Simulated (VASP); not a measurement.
# LiGa (Fd-3m) in VASP: further runs, part 2 of 2

VASP 6.6.1.

### Step 3. Single point, PBEsol

This run uses another cell than the first one, of 15.26 Å³/atom, 1.020 times its volume.

The input, INCAR:

```
SYSTEM = LiGa
ALGO = Normal
EDIFF = 1E-6
ENCUT = 520
GGA = PS
ISIF = 2
ISMEAR = 0
LASPH = .True.
LCHARG = .False.
LREAL = .False.
LWAVE = .False.
NBANDS = 24
NELM = 100
PREC = Accurate
SIGMA = 0.3
```

The input, KPOINTS:

```
k-points
0
Gamma
  7 7 7
  0 0 0
```

The input, POSCAR:

```
LiGa
1.0
    0.0000000000      3.1250901811      3.1250901811
    3.1250901811      0.0000000000      3.1250901811
    3.1250901811      3.1250901811      0.0000000000
Li Ga
2 2
Direct
    0.5000000000      0.5000000000      0.5000000000
    0.7500000000      0.7500000000      0.7500000000
    0.0000000000      0.0000000000      0.0000000000
    0.2500000000      0.2500000000      0.2500000000
```

Potentials or basis: VASP PAW PBE potentials, release 64 (Li_sv, Ga_d).

The run is started by

```bash
$ cat potpaw_PBE.64/Li_sv/POTCAR potpaw_PBE.64/Ga_d/POTCAR > POTCAR
$ mpirun -np 1 vasp_std > vasp.out
```

OUTCAR:

```text
SYSTEM = LiGa
   EDIFF = 1E-6
   ENCUT = 520
   GGA = PS
   ISIF = 2
   ISMEAR = 0
   LASPH = .True.
   LREAL = .False.
   NELM = 100
   PREC = Accurate

 ion  position               nearest neighbor table
   1  0.500  0.500  0.500-   4 2.71   4 2.71   4 2.71   4 2.71
   2  0.750  0.750  0.750-   3 2.71   3 2.71   3 2.71   3 2.71
   3  0.000  0.000  0.000-   2 2.71   4 2.71   2 2.71   2 2.71   2 2.71   4 2.71   4 2.71   4 2.71

   4  0.250  0.250  0.250-   1 2.71   3 2.71   3 2.71   3 2.71   3 2.71   1 2.71   1 2.71   1 2.71

  LATTYP: Found a face centered cubic cell.
 ALAT       =     6.2501803622

  Lattice vectors:

 A1 = (   0.0000000000,   3.1250901811,   3.1250901811)
 A2 = (   3.1250901811,   0.0000000000,   3.1250901811)
 A3 = (   3.1250901811,   3.1250901811,   0.0000000000)

Analysis of symmetry for initial positions (statically):
=====================================================================
 Subroutine PRICEL returns:
 Original cell was already a primitive cell.

 Routine SETGRP: Setting up the symmetry group for a
[... 167 lines left out ...]
  free energy    TOTEN  =       -11.97889675 eV

  energy without entropy =      -11.93830831  energy(sigma->0) =      -11.95860253

 E-fermi :   5.0039     XC(G=0): -10.0784

 val. band max:        4.9678613020   @ k =   0.4286   0.0000   0.0000
 cond. band min:       5.0777893295   @ k =   0.4286   0.4286   0.0000
 fundamental gap:      0.1099280275
 Fermi energy:         5.0038692782

 k-point     1 :       0.0000    0.0000    0.0000
  band No.  band energies     occupation
      1     -41.5432      2.00000
      2     -41.4945      2.00000
      3     -10.3845      2.00000
      4     -10.3845      2.00000
      5     -10.3845      2.00000
      6     -10.3622      2.00000
[... 529 lines left out ...]
     23      13.1297      0.00000
     24      14.7374      0.00000

------------------------ aborting loop because EDIFF is reached ----------------------------------------

  FORCE on cell =-STRESS in cart. coord.  units (eV):
  Direction    XX          YY          ZZ          XY          YZ          ZX
  --------------------------------------------------------------------------------------
  -------------------------------------------------------------------------------------
  Total       -0.7390325     -0.7390325     -0.7390325      0.0000000      0.0000000      0.0000000
  in kB      -19.3979767    -19.3979767    -19.3979767      0.0000000      0.0000000      0.0000000
  external PRESSURE =     -19.3979767 kB  Pullay stress =       0.0000000 kB

 VOLUME and BASIS-vectors are now :
 -----------------------------------------------------------------------------
  energy-cutoff  :      520.00
  volume of cell :       61.04
      direct lattice vectors                 reciprocal lattice vectors
     0.000000000  3.125090181  3.125090181    -0.159995383  0.159995383  0.159995383
     3.125090181  0.000000000  3.125090181     0.159995383 -0.159995383  0.159995383
     3.125090181  3.125090181  0.000000000     0.159995383  0.159995383 -0.159995383

 POSITION                                       TOTAL-FORCE (eV/Angst)
 -----------------------------------------------------------------------------------
      3.12509      3.12509      3.12509         0.000000      0.000000      0.000000
      4.68764      4.68764      4.68764        -0.000000     -0.000000     -0.000000
      0.00000      0.00000      0.00000        -0.000000     -0.000000     -0.000000
      1.56255      1.56255      1.56255         0.000000      0.000000      0.000000
 -----------------------------------------------------------------------------------
    total drift:                                0.000000      0.000000      0.000000

  FREE ENERGIE OF THE ION-ELECTRON SYSTEM (eV)
  ---------------------------------------------------
  free  energy   TOTEN  =       -11.9788967513 eV

  energy  without entropy=      -11.9383083083  energy(sigma->0) =      -11.95860253
```

Run time: 31 s. Hardware: 1 thread of Intel Xeon 6975P-C, shared host; peak memory 0.2 GiB.

What came out:

| Property | Result |
| --- | --- |
| Free energy | -11.9789 eV |
| Band gap on the k mesh | none (metal or under the smearing width) |

Levels at points of the mesh, in eV from the Fermi level:
| k point | band 13 | band 14 | band 15 | band 16 | band 17 | band 18 | band 19 | band 20 |
| --- | --- | --- | --- | --- | --- | --- | --- | --- |
| (0.00, 0.00, 0.00) | -10.19 | 0.46 | 0.59 | 0.59 | 0.59 | 1.13 | 1.13 | 1.13 |

Caveat: the cutoff is under 1.25 times the usual one of these potentials, so pressure, stress and relaxed cells hold a basis-set (Pulay) error; the PAW data sets were made with another functional, which shifts forces and pressure a little.

### Step 4. Single point, PBEsol

This run uses another cell than the first one, of 15.55 Å³/atom, 1.039 times its volume.

The input, INCAR:

```
SYSTEM = LiGa
PREC     = Accurate       ! precision mode
ENCUT    = 520            ! plane-wave cutoff, eV
EDIFF    = 1E-6           ! SCF threshold, eV
ISMEAR   = 0              ! smearing method
SIGMA    = 0.3            ! smearing width, eV
LREAL    = .FALSE.        ! projectors in reciprocal space
LASPH    = .TRUE.         ! aspherical terms in the spheres
NELM     = 60             ! most SCF steps
ALGO     = Normal         ! electronic algorithm
ISIF     = 2              ! what is computed and relaxed
LWAVE    = .FALSE.        ! write WAVECAR
LCHARG   = .FALSE.        ! write CHGCAR
GGA      = PS             ! functional
NBANDS   = 24             ! bands
```

The input, KPOINTS:

```
Automatic mesh
0
G
  7 7 7
  0 0 0
```

The input, POSCAR:

```
LiGa
1.0
    0.0000000000      3.1449957508      3.1449957508
    3.1449957508      0.0000000000      3.1449957508
    3.1449957508      3.1449957508      0.0000000000
Li Ga
2 2
Direct
    0.5000000000      0.5000000000      0.5000000000
    0.7500000000      0.7500000000      0.7500000000
    0.0000000000      0.0000000000      0.0000000000
    0.2500000000      0.2500000000      0.2500000000
```

The run is started by

```bash
$ cat potpaw_PBE.64/Li_sv/POTCAR potpaw_PBE.64/Ga_d/POTCAR > POTCAR
$ mpirun -np 1 vasp_std > vasp.out
```

Wall time 32 s (1 thread of Intel Xeon 6975P-C, shared host); peak memory 0.21 GiB.

It converged, with:

```
Free energy            : -11.9629 eV
Band gap on the k mesh : none (metal or under the smearing width)
```

Levels at points of the mesh, in eV from the Fermi level:
```csv
k point,band 12,band 13,band 14,band 15,band 16,band 17,band 18,band 19,band 20,band 21
"(0.00, 0.00, 0.00)",-15.08,-10.06,0.34,0.61,0.61,0.61,1.16,1.16,1.16,4.28
```

Caveat: the cutoff is under 1.25 times the usual one of these potentials, so pressure, stress and relaxed cells hold a basis-set (Pulay) error; the PAW data sets were made with another functional, which shifts forces and pressure a little.

### Step 5. The runs side by side

```tsv
cell	gap on the mesh (eV)
Fd-3m, 14.97 Å³/atom	none
Fd-3m, 15.26 Å³/atom	none
Fd-3m, 15.55 Å³/atom	none
```

Alike in all rows: task single point; level PBEsol; potentials or basis VASP PAW PBE potentials, release 64 (Li_sv, Ga_d); no spin polarisation; k mesh 7 × 7 × 7; cutoff (eV) 520; smearing gaussian 0.3 eV.

Every run on the cell as given and a fine mesh finds a metal.

Caveats: the cutoff is under 1.25 times the usual one of these potentials, so pressure, stress and relaxed cells hold a basis-set (Pulay) error; the PAW data sets were made with another functional, which shifts forces and pressure a little.

Absolute energies hang on the potentials; compare differences alone.
